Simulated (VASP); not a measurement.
# Hf8GeH4O16 in VASP: single point with PBE+D3(BJ)

Aim: the single point of Hf8GeH4O16 with PBE+D3(BJ).

Program: VASP 6.6.1. These are calculated values, not measurements. Logs are shortened: lines on timing, memory, paths and dates and some standing lists are left out, and cuts for length are marked.

## 1. The cell of the first run

The cell holds a slab with vacuum, 29 atoms: a = 5.126 Å, b = 5.202 Å, c = 30.175 Å, α = 90.00°, β = 90.00°, γ = 90.00°.

## 2. Single point, PBE+D3(BJ)

File INCAR:

```
PREC = Accurate
ENCUT = 640
EDIFF = 1E-6
ISMEAR = 0
SIGMA = 0.05
LREAL = False
LASPH = True
NELM = 300
ALGO = Normal
ISIF = 2
LWAVE = False
LCHARG = False
LDIPOL = True
IDIPOL = 3
DIPOL = 0.5 0.5 0.468
GGA = PE
IVDW = 12
NBANDS = 117
GGA_COMPAT = False
NELMDL = -8
AMIX = 0.1
BMIX = 1E-4
AMIX_MAG = 0.4
BMIX_MAG = 1E-4
KPAR = 2
```

File KPOINTS:

```
regular mesh
0
Gamma
  3 3 1
```

File POSCAR:

```
Hf8GeH4O16
1.0
    5.1260959497      0.0000000000      0.0000000000
    0.0000000000      5.2021810367      0.0000000000
    0.0000000000      0.0000000000     30.1754087171
O Hf Ge H
16 8 1 4
Direct
    0.6347922140      0.2419181659      0.2651165416
    0.5361300047      0.7580818341      0.2723422162
    0.1832406024      0.3358219386      0.2961514800
    0.0731427257      0.8358219386      0.3280141645
    0.7202533234      0.2580818341      0.3518234283
    0.6215911141      0.7419181659      0.3590491029
    0.2687017118      0.1641780614      0.3828583668
    0.1586038351      0.6641780614      0.4147210512
    0.8015617205      0.2383087762      0.4396214016
    0.7056398241      0.7522840873      0.4497437632
    0.3438520982      0.3269640909      0.4679118964
    0.2308174166      0.8378036708      0.5044844324
    0.8643985362      0.2846109573      0.5262412413
    0.7653125072      0.7775727581      0.5444631346
    0.3935303263      0.2149420874      0.5499411761
    0.2840695049      0.6903974382      0.5930856023
    0.8445046142      0.5424419734      0.3048358190
    0.4118787138      0.0424419734      0.3193298255
    0.9299657236      0.9575580266      0.3915427058
    0.4973398232      0.4575580266      0.4060367122
    0.0212551737      0.5422066365      0.4784737372
    0.5808115095      0.0484614380      0.4929173116
    0.0948493125      0.9867771556      0.5681126744
    0.6013352196      0.4733451420      0.5796104820
    0.3074780013      1.2223904590      0.6546094031
   -0.1630157711      1.1962918864      0.6066104237
    0.5639682428      1.4193761080      0.6470607053
    0.4507530232      1.0415265262      0.6879751585
    0.1451174019      1.4123936514      0.6833225084
```

Potentials or basis: VASP PAW PBE potentials, release 64 (O, Hf_pv, Ge_d, H).

Command:

```sh
$ cat potpaw_PBE.64/O/POTCAR potpaw_PBE.64/Hf_pv/POTCAR potpaw_PBE.64/Ge_d/POTCAR potpaw_PBE.64/H/POTCAR > POTCAR
$ mpirun -np 4 vasp_std > vasp.out
```

OUTCAR:

```text
PREC = Accurate
   ENCUT = 640
   EDIFF = 1E-6
   ISMEAR = 0
   LREAL = False
   LASPH = True
   NELM = 300
   ISIF = 2
   GGA = PE
   IVDW = 12
   NELMDL = -8
   AMIX = 0.1
   AMIX_MAG = 0.4
 IVDW          = 12

 ion  position               nearest neighbor table
   1  0.635  0.242  0.265-  17 2.24  18 2.25
   2  0.536  0.758  0.272-  18 2.15  17 2.17
   3  0.183  0.336  0.296-  18 2.05  17 2.06
   4  0.073  0.836  0.328-  17 2.05  18 2.06  19 2.15
   5  0.720  0.258  0.352-  17 2.15  18 2.17  19 2.24  20 2.25
   6  0.622  0.742  0.359-  20 2.15  19 2.17  18 2.24  17 2.25
   7  0.269  0.164  0.383-  20 2.05  19 2.06  18 2.15
   8  0.159  0.664  0.415-  19 2.05  20 2.06  21 2.14
   9  0.802  0.238  0.440-  19 2.16  20 2.18  22 2.20  21 2.27
  10  0.706  0.752  0.450-  22 2.12  21 2.14  20 2.29  19 2.36
  11  0.344  0.327  0.468-  21 2.02  22 2.04  20 2.14
  12  0.231  0.838  0.504-  21 2.03  22 2.13  23 2.18
  13  0.864  0.285  0.526-  21 2.13  22 2.15  24 2.32  23 2.32
  14  0.765  0.778  0.544-  24 2.08  23 2.13  22 2.30  21 2.68
  15  0.394  0.215  0.550-  24 1.93  23 2.01  22 2.15
  16  0.284  0.690  0.593-  23 1.97  24 2.02
  17  0.845  0.542  0.305-   4 2.05   3 2.06   5 2.15   2 2.17   1 2.24   6 2.25  19 3.42  18 3.45
                            18 3.45  20 3.56
  18  0.412  0.042  0.319-   3 2.05   4 2.06   2 2.15   7 2.15   5 2.17   6 2.24   1 2.25  19 3.32
                            20 3.42  17 3.45  17 3.45  19 3.46
  19  0.930  0.958  0.392-   8 2.05   7 2.06   4 2.15   9 2.16   6 2.17   5 2.24  10 2.36  18 3.32
                            17 3.42  21 3.43  20 3.45  20 3.45  18 3.46  22 3.58
  20  0.497  0.458  0.406-   7 2.05   8 2.06  11 2.14   6 2.15   9 2.18   5 2.25  10 2.29  21 3.31
                            22 3.40  18 3.42  19 3.45  19 3.45  21 3.49  17 3.56
  21  0.021  0.542  0.478-  11 2.02  12 2.03  13 2.13  10 2.14   8 2.14   9 2.27  14 2.68  20 3.31
                            19 3.43  22 3.45  20 3.49  22 3.50  23 3.58  24 3.75
  22  0.581  0.048  0.493-  11 2.04  10 2.12  12 2.13  15 2.15  13 2.15   9 2.20  14 2.30  23 3.38
                            20 3.40  24 3.43  21 3.45  23 3.49  21 3.50  19 3.58
  23  0.095  0.987  0.568-  16 1.97  15 2.01  26 2.07  14 2.13  12 2.18  13 2.32  25 3.08  22 3.38
                            22 3.49  21 3.58  24 3.60  24 3.64  24 3.70  24 3.74
  24  0.601  0.473  0.580-  15 1.93  16 2.02  26 2.05  27 2.06  14 2.08  13 2.32  25 3.02  22 3.43
                            23 3.60  23 3.64  23 3.70  23 3.74  21 3.75
  25  0.307  0.222  0.655-  29 1.56  28 1.56  27 1.68  24 3.02  23 3.08
  26  0.837  0.196  0.607-  24 2.05  23 2.07
  27  0.564  0.419  0.647-  25 1.68  24 2.06
  28  0.451  0.042  0.688-  25 1.56
  29  0.145  0.412  0.683-  25 1.56

  LATTYP: Found a simple orthorhombic cell.
 ALAT       =     5.1260959497
 B/A-ratio  =     1.0148426966
 C/A-ratio  =     5.8866258090

  Lattice vectors:

 A1 = (   5.1260959497,   0.0000000000,   0.0000000000)
 A2 = (   0.0000000000,   5.2021810367,   0.0000000000)
[... 183 lines left out ...]
  volume/ion in A,a.u.               =      27.75       187.25
  Fermi-wavevector in a.u.,A,eV,Ry     =   1.018905  1.925451 14.125120  1.038167
  Thomas-Fermi vector in A             =   2.152389
   LORBIT       =      0    0 simple, 1 ext, 2 COOP (PROOUT), +10 PAW based schemes
   GGA     = PE    functional components
   LHFCALC =     F    Hartree Fock is set to
   AEXX    =    0.0000 exact exchange contribution
   IVDW    =    12    specifies the selected vdW correction
   LEPSILON=     F    determine dielectric tensor
   LRPA    =     F    only Hartree local field effects (RPA)
 non-spin polarized calculation
 Gauss-broadening in eV      SIGMA  =   0.05
  energy-cutoff  :      640.00
  volume of cell :      804.68
 maximum number of plane-waves:     29639
 NGX is ok and might be reduce to    42
   NGX = 21   NGY = 21   NGZ =125

 dipolmoment           0.000000      0.000000      0.153859 electrons x Angstroem

 number of electron     194.0000002 magnetization

 dipolmoment           0.000000      0.000000     -0.340112 electrons x Angstroem

 Free energy of the ion-electron system (eV)
  ---------------------------------------------------
  ext. energy  EPLUGINS =         0.00000000
  ---------------------------------------------------
  free energy    TOTEN  =      -250.68223314 eV

  energy without entropy =     -250.66410425  energy(sigma->0) =     -250.67316870

 E-fermi :  -2.7563     XC(G=0):  -5.0461

 val. band max:       -2.7587560377   @ k =   0.3333   0.3333   0.0000
 cond. band min:      -2.6855802879   @ k =   0.3333   0.3333   0.0000
 fundamental gap:      0.0731757497
 Fermi energy:        -2.7563122826

 k-point     1 :       0.0000    0.0000    0.0000
  band No.  band energies     occupation
      1     -33.8229      2.00000
      2     -33.6128      2.00000
      3     -33.5603      2.00000
      4     -33.5481      2.00000
      5     -33.4648      2.00000
      6     -33.4232      2.00000
[... 549 lines left out ...]
    108       1.7602      0.00000
    109       1.9530      0.00000
 [bands above 109 left out]

------------------------ aborting loop because EDIFF is reached ----------------------------------------

 vacuum level on the upper side and lower side of the slab       (xc-potential included)        -1.188         1.086

 Edisp (eV)   -4.61410

 E8    (eV) :    -2.0278

  FORCE on cell =-STRESS in cart. coord.  units (eV):
  Direction    XX          YY          ZZ          XY          YZ          ZX
  --------------------------------------------------------------------------------------
  -------------------------------------------------------------------------------------
  Total     -13.87628   -14.64601    -7.91305     2.95040    -0.33754    -0.26930
  in kB     -27.62856   -29.16113   -15.75538     5.87444    -0.67207    -0.53620
  external pressure =      -24.18 kB  Pullay stress =        0.00 kB

 VOLUME and BASIS-vectors are now :
 -----------------------------------------------------------------------------
  energy-cutoff  :      640.00
  volume of cell :      804.68
      direct lattice vectors                 reciprocal lattice vectors
     5.126095950  0.000000000  0.000000000     0.195080235  0.000000000  0.000000000
     0.000000000  5.202181037  0.000000000     0.000000000  0.192227066  0.000000000
     0.000000000  0.000000000 30.175408717     0.000000000  0.000000000  0.033139568

 POSITION                                       TOTAL-FORCE (eV/Angst)
 -----------------------------------------------------------------------------------
      3.25401      1.25850      8.00000        -0.226208      0.261026      1.511846
      2.74825      3.94368      8.21804         1.512625      0.212892      1.017621
      0.93931      1.74701      8.93649        -0.681882      0.247153      0.091157
      0.37494      4.34810      9.89796        -0.304352     -0.007205      0.220577
      3.69209      1.34259     10.61642         0.243999      0.424596      0.760425
      3.18634      3.85959     10.83445         0.304278     -0.209082      1.182900
[... 21 lines left out ...]
      2.31060      0.21603     20.75993        -0.012099      0.017225     -0.017617
      0.74389      2.14535     20.61954         0.018713     -0.023416     -0.012163
 -----------------------------------------------------------------------------------
    total drift:                                0.003294     -0.001236     -0.007993

  FREE ENERGIE OF THE ION-ELECTRON SYSTEM (eV)
  ---------------------------------------------------
  free  energy   TOTEN  =      -255.2963297629 eV

  energy  without entropy=     -255.2782008787  energy(sigma->0) =     -255.28726532

 vacuum level on the upper side and lower side of the slab         3.096         5.407
```

OSZICAR:

```text
N       E                     dE             d eps       ncg     rms          rms(c)
DAV:   1     0.222004793622E+04    0.22200E+04   -0.10111E+05  1354   0.189E+03
DAV:   2     0.307743900795E+02   -0.21893E+04   -0.21183E+04  1492   0.486E+02
DAV:   3    -0.280829869757E+03   -0.31160E+03   -0.30710E+03  1338   0.177E+02
[... 13 lines left out ...]
DAV:  96    -0.250682232285E+03    0.88265E-05   -0.14958E-06   904   0.873E-03    0.393E-02
DAV:  97    -0.250682255452E+03   -0.23167E-04   -0.49504E-06  1224   0.155E-02    0.853E-02
DAV:  98    -0.250682248809E+03    0.66432E-05   -0.22257E-06   904   0.523E-03    0.805E-02
DAV:  99    -0.250682233846E+03    0.14963E-04   -0.29007E-06   976   0.188E-02    0.376E-02
DAV: 100    -0.250682233139E+03    0.70751E-06   -0.14594E-06   816   0.480E-03
   1 F= -.25529633E+03 E0= -.25528727E+03  d E =-.181289E-01
```

stdout:

```text
POSCAR found type information on POSCAR O HfGeH
 POSCAR found :  4 types and      29 ions
 scaLAPACK will be used
 -----------------------------------------------------------------------------
|                                                                             |
|                                                                             |
|     You have a (more or less) 'large supercell' and for larger cells it     |
[... 22 lines left out ...]
|                                                                             |
 -----------------------------------------------------------------------------

 POSCAR, INCAR and KPOINTS ok, starting setup
 FFT: planning ... GRIDC
 FFT: planning ... GRID_SOFT
 FFT: planning ... GRID
 WAVECAR not read
 entering main loop
```

Wall time 47 min (4 MPI ranks of Intel Xeon Platinum 8259CL at 2.50GHz (Skylake/Cascade Lake), shared host); peak memory 0.81 GiB.

Results:

- Free energy: -255.2963 eV
- Largest force: 2.764 eV/Å
- Band gap on the k mesh: zero (bands 97 and 98 overlap by 0.02 eV)
- Dispersion energy per atom: -0.159 eV

Forces on the atoms (eV/Å):
```
O   -0.226  0.261  1.512
O    1.513  0.213  1.018
O   -0.682  0.247  0.091
O   -0.304 -0.007  0.221
O    0.244  0.425  0.760
O    0.304 -0.209  1.183
O   -0.144  0.141  0.609
O   -0.201  0.022  0.530
O   -0.045 -0.008 -0.004
O    0.052  0.006  0.022
O    0.020  0.012 -0.035
O   -0.002 -0.017  0.020
O   -0.034 -0.013 -0.038
O    0.032  0.009  0.032
O    0.032 -0.039  0.022
O    0.036  0.035 -0.067
Hf  -1.192 -1.262 -0.823
Hf   0.424  0.315 -2.713
Hf   0.210  0.195 -0.980
Hf   0.001 -0.354 -0.905
Hf   0.058 -0.012 -0.096
Hf  -0.080  0.077  0.041
Hf   0.093 -0.043 -0.189
Hf  -0.122  0.008 -0.162
Ge   0.011  0.006  0.005
H    0.005  0.002 -0.017
H   -0.009 -0.003 -0.010
H   -0.012  0.017 -0.018
H    0.019 -0.023 -0.012
```

Caveat: the k points lie up to 0.41 Å⁻¹ apart; spin-orbit coupling is left out, which moves the levels of the heavy elements.

The gap in the log of VASP goes by the Fermi energy; the results here count the filled bands.